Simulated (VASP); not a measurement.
# YB6 (Pm-3m) in VASP: notebook

Runs on YB6. Level: r2SCAN. Tasks: single point, relaxation of cell and atoms.

All numbers are computed with VASP 6.6.1; they aren't measurements. Logs are shortened: lines on timing, memory, paths and dates and some standing lists are left out, and cuts for length are marked.

### Step 1. The cell of the first run

The structure is cubic, space group Pm-3m (No. 221). The conventional cell has a = 4.089 Å, b = 4.089 Å, c = 4.089 Å, α = 90.00°, β = 90.00°, γ = 90.00°. Within 4.1 Å of Y (site symmetry m-3m) lie 24 B at 3.00 Å and 6 Y at 4.09 Å. B (site symmetry 4mm) has 5 B at 1.63 to 1.74 Å within 2.2 Å.

### Step 2. Single point, r2SCAN

The input, POSCAR:

```
YB6
1.0
    4.0891988517      0.0000000000      0.0000000000
    0.0000000000      4.0891988517      0.0000000000
    0.0000000000      0.0000000000      4.0891988517
Y B
1 6
Direct
    0.0000000000      0.0000000000      0.0000000000
    0.1989351337      0.5000000000      0.5000000000
    0.5000000000      0.1989351337      0.5000000000
    0.8010648663      0.5000000000      0.5000000000
    0.5000000000      0.8010648663      0.5000000000
    0.5000000000      0.5000000000      0.1989351337
    0.5000000000      0.5000000000      0.8010648663
```

The input, INCAR.step1:

```
PREC     = Accurate       # precision mode
ENCUT    = 520            # plane-wave cutoff, eV
ISMEAR   = 0              # smearing method
SIGMA    = 0.1            # smearing width, eV
LREAL    = False          # projectors in reciprocal space
LASPH    = True           # aspherical terms in the spheres
NELM     = 100            # most SCF steps
NBANDS   = 24             # bands
GGA      = PE             # functional
ALGO     = Normal         # electronic algorithm
EDIFF    = 1E-4           # SCF threshold, eV
LWAVE    = True           # write WAVECAR
LCHARG   = False          # write CHGCAR
```

The input, INCAR.step2:

```
PREC     = Accurate       # precision mode
ENCUT    = 520            # plane-wave cutoff, eV
EDIFF    = 1E-7           # SCF threshold, eV
ISMEAR   = 0              # smearing method
SIGMA    = 0.1            # smearing width, eV
LREAL    = False          # projectors in reciprocal space
LASPH    = True           # aspherical terms in the spheres
NELM     = 100            # most SCF steps
ALGO     = Normal         # electronic algorithm
ISIF     = 2              # what is computed and relaxed
LWAVE    = False          # write WAVECAR
LCHARG   = False          # write CHGCAR
METAGGA  = R2SCAN         # meta-GGA
LMIXTAU  = True         
NBANDS   = 24             # bands
ISTART   = 1
```

The input, KPOINTS:

```
regular mesh
0
Gamma
  10 10 10
```

Potentials or basis: VASP PAW PBE potentials, release 64 (Y_sv, B).

On the command line:

```bash
> cat potpaw_PBE.64/Y_sv/POTCAR potpaw_PBE.64/B/POTCAR > POTCAR
> cp INCAR.step1 INCAR
> mpirun -np 1 vasp_std > vasp.out
> cp INCAR.step2 INCAR
> mpirun -np 1 vasp_std > vasp.out
```

OUTCAR:

```text
PREC = Accurate
   ENCUT = 520
   EDIFF = 1E-7
   ISMEAR = 0
   LREAL = False
   LASPH = True
   NELM = 100
   ISIF = 2
   METAGGA = R2SCAN
   ISTART = 1

 ion  position               nearest neighbor table
   1  0.000  0.000  0.000-   2 3.00   3 3.00   4 3.00   5 3.00   6 3.00   7 3.00   2 3.00   3 3.00
                             4 3.00   5 3.00   2 3.00   4 3.00   6 3.00   7 3.00   2 3.00   4 3.00
   2  0.199  0.500  0.500-   4 1.63   3 1.74   5 1.74   6 1.74   7 1.74   1 3.00   1 3.00   1 3.00
                             1 3.00
   3  0.500  0.199  0.500-   5 1.63   4 1.74   2 1.74   6 1.74   7 1.74   1 3.00   1 3.00   1 3.00
                             1 3.00
   4  0.801  0.500  0.500-   2 1.63   3 1.74   5 1.74   6 1.74   7 1.74   1 3.00   1 3.00   1 3.00
                             1 3.00
   5  0.500  0.801  0.500-   3 1.63   2 1.74   4 1.74   6 1.74   7 1.74   1 3.00   1 3.00   1 3.00
                             1 3.00
   6  0.500  0.500  0.199-   7 1.63   3 1.74   4 1.74   5 1.74   2 1.74   1 3.00   1 3.00   1 3.00
                             1 3.00
   7  0.500  0.500  0.801-   6 1.63   3 1.74   4 1.74   5 1.74   2 1.74   1 3.00   1 3.00   1 3.00
                             1 3.00

  LATTYP: Found a simple cubic cell.
 ALAT       =     4.0891988517

  Lattice vectors:

 A1 = (   4.0891988517,   0.0000000000,   0.0000000000)
 A2 = (   0.0000000000,   4.0891988517,   0.0000000000)
 A3 = (   0.0000000000,   0.0000000000,   4.0891988517)

Analysis of symmetry for initial positions (statically):
=====================================================================
 Subroutine PRICEL returns:
 Original cell was already a primitive cell.

 Routine SETGRP: Setting up the symmetry group for a
 simple cubic supercell.

 Subroutine GETGRP returns: Found 48 space group operations
 (whereof 48 operations were pure point group operations)
 out of a pool of 48 trial point group operations.

The static configuration has the point symmetry O_h .

Analysis of symmetry for dynamics (positions and initial velocities):
=====================================================================
 Subroutine PRICEL returns:
 Original cell was already a primitive cell.

 Routine SETGRP: Setting up the symmetry group for a
 simple cubic supercell.

 Subroutine GETGRP returns: Found 48 space group operations
 (whereof 48 operations were pure point group operations)
 out of a pool of 48 trial point group operations.

The dynamic configuration has the point symmetry O_h .

 Subroutine INISYM returns: Found 48 space group operations
 (whereof 48 operations are pure point group operations),
 and found     1 'primitive' translations

----------------------------------------------------------------------------------------

                                     Primitive cell

  volume of cell :      68.3777

  direct lattice vectors                    reciprocal lattice vectors
     4.089198852  0.000000000  0.000000000     0.244546679  0.000000000  0.000000000
     0.000000000  4.089198852  0.000000000     0.000000000  0.244546679  0.000000000
     0.000000000  0.000000000  4.089198852     0.000000000  0.000000000  0.244546679

  length of vectors
     4.089198852  4.089198852  4.089198852     0.244546679  0.244546679  0.244546679

  position of ions in fractional coordinates (direct lattice)
     0.000000000  0.000000000  0.000000000
     0.198935134  0.500000000  0.500000000
     0.500000000  0.198935134  0.500000000
     0.801064866  0.500000000  0.500000000
     0.500000000  0.801064866  0.500000000
     0.500000000  0.500000000  0.198935134
     0.500000000  0.500000000  0.801064866

  ion indices of the primitive-cell ions
   primitive index   ion index
                 1           1
                 2           2
                 3           3
                 4           4
                 5           5
                 6           6
                 7           7

----------------------------------------------------------------------------------------

 KPOINTS: regular mesh

Automatic generation of k-mesh.
 Grid dimensions read from file:
 generate k-points for:   10   10   10

 Generating k-lattice:

  Cartesian coordinates                     Fractional coordinates (reciprocal lattice)
     0.024454668  0.000000000  0.000000000     0.100000000  0.000000000  0.000000000
     0.000000000  0.024454668  0.000000000     0.000000000  0.100000000  0.000000000
     0.000000000  0.000000000  0.024454668     0.000000000  0.000000000  0.100000000

  Length of vectors
     0.024454668  0.024454668  0.024454668

  Shift w.r.t. Gamma in fractional coordinates (k-lattice)
     0.000000000  0.000000000  0.000000000

 Subroutine IBZKPT returns following result:
 ===========================================

 Found     56 irreducible k-points:

 Following reciprocal coordinates:
            Coordinates               Weight
  0.000000  0.000000  0.000000      1.000000
  0.100000  0.000000  0.000000      6.000000
  0.200000  0.000000  0.000000      6.000000
  0.300000  0.000000  0.000000      6.000000
  0.400000  0.000000  0.000000      6.000000
  0.500000  0.000000  0.000000      3.000000
[... 16 lines left out ...]
  0.200000  0.100000  0.100000     24.000000
  0.300000  0.100000  0.100000     24.000000
 [... further k-points ...]
   k-points           NKPTS =     56   k-points in BZ     NKDIM =     56   number of bands    NBANDS=     24
   number of dos      NEDOS =    301   number of ions     NIONS =      7
   total plane-waves  NPLWV =  27000
   dimension x,y,z NGX =    30 NGY =   30 NGZ =   30
   dimension x,y,z NGXF=    60 NGYF=   60 NGZF=   60
   ions per type =               1   6
   NGX,Y,Z   is equivalent  to a cutoff of  12.20, 12.20, 12.20 a.u.
   NGXF,Y,Z  is equivalent  to a cutoff of  24.39, 24.39, 24.39 a.u.
 SYSTEM =  unknown system
   PREC   = accura    normal or accurate (medium, high low for compatibility)
   ISTART =      1    job   : 0-new  1-cont  2-samecut
   ICHARG =      0    charge: 1-file 2-atom 10-const
   ISPIN  =      1    spin polarized calculation?
   LNONCOLLINEAR =      F non collinear calculations
   LSORBIT =      F    spin-orbit coupling
   LASPH  =      T    aspherical Exc in radial PAW
   ENCUT  =  520.0 eV  38.22 Ry    6.18 a.u.   7.60  7.60  7.60*2*pi/ulx,y,z
   NELM   =    100;   NELMIN=  2; NELMDL=  0     # of ELM steps
   EDIFF  = 0.1E-06   stopping-criterion for ELM
   LREAL  =      F    real-space projection
   EDIFFG = 0.1E-05   stopping-criterion for IOM
   NSW    =      0    number of steps for IOM
   IBRION =     -1    ionic relax: 0-MD 1-quasi-New 2-CG
   NFREE  =      0    steps in history (QN), initial steepest desc. (CG)
   ISIF   =      2    stress and relaxation
   ISYM   =      2    0-nonsym 1-usesym 2-fastsym
   POTIM  = 0.5000    time-step for ionic-motion
   TEBEG  =    0.0;   TEEND  =   0.0 temperature during run
   PSTRESS=    0.0 pullay stress
   NELECT =      29.0000    total number of electrons
   NUPDOWN=      -1.0000    fix difference up-down
   EMIN   =  10.00;   EMAX   =-10.00  energy-range for DOS
   EFERMI =   0.00;   METHOD = LEGACY
   ISMEAR =     0;   SIGMA  =   0.10  broadening in eV -4-tet -1-fermi 0-gaus
   EFERMI_NEDOS =   21; number of points for ismear=-14 and -15
   IALGO  =     38    algorithm
   IMIX   =      4    mixing-type and parameters
     AMIX     =   0.40;   BMIX     =  1.00
     AMIX_MAG =   1.60;   BMIX_MAG =  1.00
  volume/ion in A,a.u.               =       9.77        65.92
  Fermi-wavevector in a.u.,A,eV,Ry     =   1.229993  2.324350 20.584016  1.512883
  Thomas-Fermi vector in A             =   2.364859
   LORBIT       =      0    0 simple, 1 ext, 2 COOP (PROOUT), +10 PAW based schemes
   METAGGA = R2SCAN    functional components
   LHFCALC =     F    Hartree Fock is set to
   AEXX    =    0.0000 exact exchange contribution
   IVDW    =     0    specifies the selected vdW correction
   LEPSILON=     F    determine dielectric tensor
   LRPA    =     F    only Hartree local field effects (RPA)
 non-spin polarized calculation
 Gauss-broadening in eV      SIGMA  =   0.10
  energy-cutoff  :      520.00
  volume of cell :       68.38
 maximum number of plane-waves:      1863
   NGX = 15   NGY = 15   NGZ = 15

 number of electron      28.9999997 magnetization

 Free energy of the ion-electron system (eV)
  ---------------------------------------------------
  ext. energy  EPLUGINS =         0.00000000
  ---------------------------------------------------
  free energy    TOTEN  =       -67.60637511 eV

  energy without entropy =      -67.60129735  energy(sigma->0) =      -67.60383623

 E-fermi :   6.7785     XC(G=0): -11.8555

 val. band max:        6.7544196940   @ k =   0.2000   0.2000   0.0000
 cond. band min:       6.7939812434   @ k =   0.4000   0.3000   0.1000
 fundamental gap:      0.0395615494
 Fermi energy:         6.7785364522

 k-point     1 :       0.0000    0.0000    0.0000
  band No.  band energies     occupation
      1     -39.1828      2.00000
      2     -18.4470      2.00000
      3     -18.4470      2.00000
      4     -18.4470      2.00000
      5     -10.4380      2.00000
      6      -2.3752      2.00000
[... 16 lines left out ...]
     23      11.6721      0.00000
     24      13.0652      0.00000

 k-point     2 :       0.1000    0.0000    0.0000
  band No.  band energies     occupation
      1     -39.1824      2.00000
      2     -18.4579      2.00000
      3     -18.4457      2.00000
      4     -18.4457      2.00000
      5     -10.3951      2.00000
      6      -2.9959      2.00000
[... 16 lines left out ...]
     23      11.2520      0.00000
     24      13.5235      0.00000

 k-point     3 :       0.2000    0.0000    0.0000
  band No.  band energies     occupation
      1     -39.1814      2.00000
      2     -18.4862      2.00000
      3     -18.4424      2.00000
      4     -18.4424      2.00000
      5     -10.2772      2.00000
      6      -3.8656      2.00000
[... 16 lines left out ...]
     23      10.6260      0.00000
     24      14.1901      0.00000

 k-point     4 :       0.3000    0.0000    0.0000
  band No.  band energies     occupation
      1     -39.1801      2.00000
      2     -18.5209      2.00000
      3     -18.4384      2.00000
      4     -18.4384      2.00000
      5     -10.1185      2.00000
      6      -4.5989      2.00000
[... 16 lines left out ...]
     23      11.3102      0.00000
     24      14.2117      0.00000

 k-point     5 :       0.4000    0.0000    0.0000
  band No.  band energies     occupation
      1     -39.1790      2.00000
      2     -18.5486      2.00000
      3     -18.4350      2.00000
      4     -18.4350      2.00000
      5      -9.9763      2.00000
      6      -5.0926      2.00000
[... 451 lines left out ...]
 k-point    22 :       0.1000    0.1000    0.1000
  band No.  band energies     occupation
      1     -39.1816      2.00000
      2     -18.4574      2.00000
      3     -18.4540      2.00000
      4     -18.4540      2.00000
      5     -10.3145      2.00000
      6      -3.2161      2.00000
[... 16 lines left out ...]
     23      11.2689      0.00000
     24      13.4168      0.00000

 k-point    23 :       0.2000    0.1000    0.1000
  band No.  band energies     occupation
      1     -39.1806      2.00000
      2     -18.4832      2.00000
      3     -18.4524      2.00000
      4     -18.4506      2.00000
      5     -10.2065      2.00000
      6      -3.8103      2.00000
[... 16 lines left out ...]
     23      11.1552      0.00000
     24      13.3127      0.00000

 k-point    24 :       0.3000    0.1000    0.1000
  band No.  band energies     occupation
      1     -39.1793      2.00000
      2     -18.5170      2.00000
      3     -18.4480      2.00000
      4     -18.4463      2.00000
      5     -10.0617      2.00000
      6      -4.4968      2.00000
[... 16 lines left out ...]
     23      11.9209      0.00000
     24      13.7662      0.00000

 [... further k-points ...]
[... 5 lines left out ...]
  --------------------------------------------------------------------------------------
  -------------------------------------------------------------------------------------
  Total        0.0531512      0.0531512      0.0531512      0.0000000      0.0000000     -0.0000000
  in kB        1.2454014      1.2454014      1.2454014      0.0000000      0.0000000     -0.0000000
  external PRESSURE =       1.2454014 kB  Pullay stress =       0.0000000 kB

 VOLUME and BASIS-vectors are now :
 -----------------------------------------------------------------------------
  energy-cutoff  :      520.00
  volume of cell :       68.38
      direct lattice vectors                 reciprocal lattice vectors
     4.089198852  0.000000000  0.000000000     0.244546679  0.000000000  0.000000000
     0.000000000  4.089198852  0.000000000     0.000000000  0.244546679  0.000000000
     0.000000000  0.000000000  4.089198852     0.000000000  0.000000000  0.244546679

 POSITION                                       TOTAL-FORCE (eV/Angst)
 -----------------------------------------------------------------------------------
      0.00000      0.00000      0.00000         0.000000     -0.000000     -0.000000
      0.81349      2.04460      2.04460        -0.027735     -0.000000     -0.000000
      2.04460      0.81349      2.04460         0.000000     -0.027735     -0.000000
      3.27571      2.04460      2.04460         0.027735     -0.000000     -0.000000
      2.04460      3.27571      2.04460        -0.000000      0.027735     -0.000000
      2.04460      2.04460      0.81349         0.000000     -0.000000     -0.027735
      2.04460      2.04460      3.27571        -0.000000     -0.000000      0.027735
 -----------------------------------------------------------------------------------
    total drift:                                0.000000      0.000000      0.000000

  FREE ENERGIE OF THE ION-ELECTRON SYSTEM (eV)
  ---------------------------------------------------
  free  energy   TOTEN  =       -67.6063751121 eV

  energy  without entropy=      -67.6012973469  energy(sigma->0) =      -67.60383623
```

Run time: 3 min. Hardware: 1 thread of Intel Xeon 6975P-C (Granite Rapids), shared host; peak memory 0.23 GiB.

What came out:

- Free energy: -67.6064 eV
- Pressure: 0.1 GPa
- Largest force: 0.028 eV/Å
- Band gap on the k mesh: zero (an odd number of electrons rules out a gap without spin polarisation)

Forces on the atoms (eV/Å):
```
Y    0.000  0.000  0.000
B   -0.028  0.000  0.000
B    0.000 -0.028  0.000
B    0.028  0.000  0.000
B    0.000  0.028  0.000
B    0.000  0.000 -0.028
B    0.000  0.000  0.028
```

Caveat: the PAW data sets were made with another functional, which shifts forces and pressure a little.

### Step 3. Relaxation of cell and atoms, r2SCAN

This run uses another cell than the first one, of 9.83 Å³/atom.

The input, POSCAR:

```
YB6
1.0
    4.0977642473      0.0000000000      0.0000000000
    0.0000000000      4.0977642473      0.0000000000
    0.0000000000      0.0000000000      4.0977642473
Y B
1 6
Direct
    0.0000000000      0.0000000000      0.0000000000
    0.1989100792      0.5000000000      0.5000000000
    0.5000000000      0.1989100792      0.5000000000
    0.8010899208      0.5000000000      0.5000000000
    0.5000000000      0.8010899208      0.5000000000
    0.5000000000      0.5000000000      0.1989100792
    0.5000000000      0.5000000000      0.8010899208
```

The input, INCAR.step1:

```
SYSTEM = YB6
PREC = Accurate
ENCUT = 600
ISMEAR = 0
SIGMA = 0.1
LREAL = .FALSE.
LASPH = .TRUE.
NELM = 100
GGA = PE
ALGO = Normal
EDIFF = 1E-4
LWAVE = .TRUE.
LCHARG = .FALSE.
```

The input, INCAR.step2:

```
SYSTEM = YB6
PREC = Accurate
ENCUT = 600
EDIFF = 1E-6
ISMEAR = 0
SIGMA = 0.1
LREAL = .FALSE.
LASPH = .TRUE.
NELM = 100
ALGO = Normal
ISIF = 3
LWAVE = .FALSE.
LCHARG = .FALSE.
METAGGA = R2SCAN
LMIXTAU = .TRUE.
IBRION = 2
NSW = 70
EDIFFG = -0.005
ISTART = 1
```

The input, KPOINTS:

```
regular mesh
0
G
  10 10 10
  0 0 0
```

Potentials or basis: VASP PAW PBE potentials, release 64 (Y_sv, B).

On the command line:

```bash
> cat potpaw_PBE.64/Y_sv/POTCAR potpaw_PBE.64/B/POTCAR > POTCAR
> cp INCAR.step1 INCAR
> mpirun -np 1 vasp_std > vasp.out
> cp INCAR.step2 INCAR
> mpirun -np 1 vasp_std > vasp.out
```

Wall time 8.8 min (1 thread of Intel Xeon 6975P-C (Granite Rapids), shared host); peak memory 0.29 GiB.

It converged, with:

```
Free energy                           : -67.6153 eV
Relaxed volume                        : 9.77 Å³/atom
Relaxed cell                          : a = 4.090 Å, b = 4.090 Å, c = 4.090 Å, α = 90.00°, β = 90.00°, γ = 90.00°
Space group after relaxing (to 0.1 Å) : Pm-3m (No. 221)
Energy gained by relaxing             : 0.2 meV/atom
Ionic steps                           : 8
Pressure after relaxing               : 0.0 GPa
Band gap on the k mesh                : zero (an odd number of electrons rules out a gap without spin polarisation)
```

Step by step:
```
step  energy change (eV)  largest force (eV/Å)  pressure (GPa)  volume (Å³)
   1              0.0000                0.0019           -1.02        68.81
   2             -0.0008                0.0398            0.62        68.18
   3             -0.0013                0.0245            0.01        68.41
   4             -0.0013                0.0237            0.01        68.42
   5             -0.0009                0.0110           -0.53        68.62
   6             -0.0013                0.0230           -0.03        68.43
   7             -0.0012                0.0512           -0.01        68.41
   8             -0.0013                0.0007           -0.04        68.42
```

Final structure:
```
Y B
1.0
     4.09008    0.00000    0.00000
     0.00000    4.09008    0.00000
     0.00000    0.00000    4.09008
Y B
1 6
Direct
  0.00000 0.00000 0.00000
  0.19884 0.50000 0.50000
  0.50000 0.19884 0.50000
  0.80116 0.50000 0.50000
  0.50000 0.80116 0.50000
  0.50000 0.50000 0.19884
  0.50000 0.50000 0.80116
```

Levels at points of the mesh, in eV from the Fermi level:
| k point | band 12 | band 13 | band 14 | band 15 | band 16 | band 17 |
| --- | --- | --- | --- | --- | --- | --- |
| (0.00, 0.00, 0.00) | -2.15 | -2.15 | -2.15 | 1.04 | 1.04 | 1.04 |
| (0.50, 0.00, 0.00) | -4.26 | -3.67 | -2.70 | -1.50 | 1.23 | 1.23 |
| (0.50, 0.50, 0.00) | -4.94 | -3.29 | -3.29 | 1.57 | 1.57 | 1.96 |
| (0.50, 0.50, 0.50) | -2.78 | -2.78 | -2.78 | 2.87 | 2.87 | 3.02 |

Caveat: the PAW data sets were made with another functional, which shifts forces and pressure a little.

The gap in the log of VASP goes by the Fermi energy; the results here count the filled bands.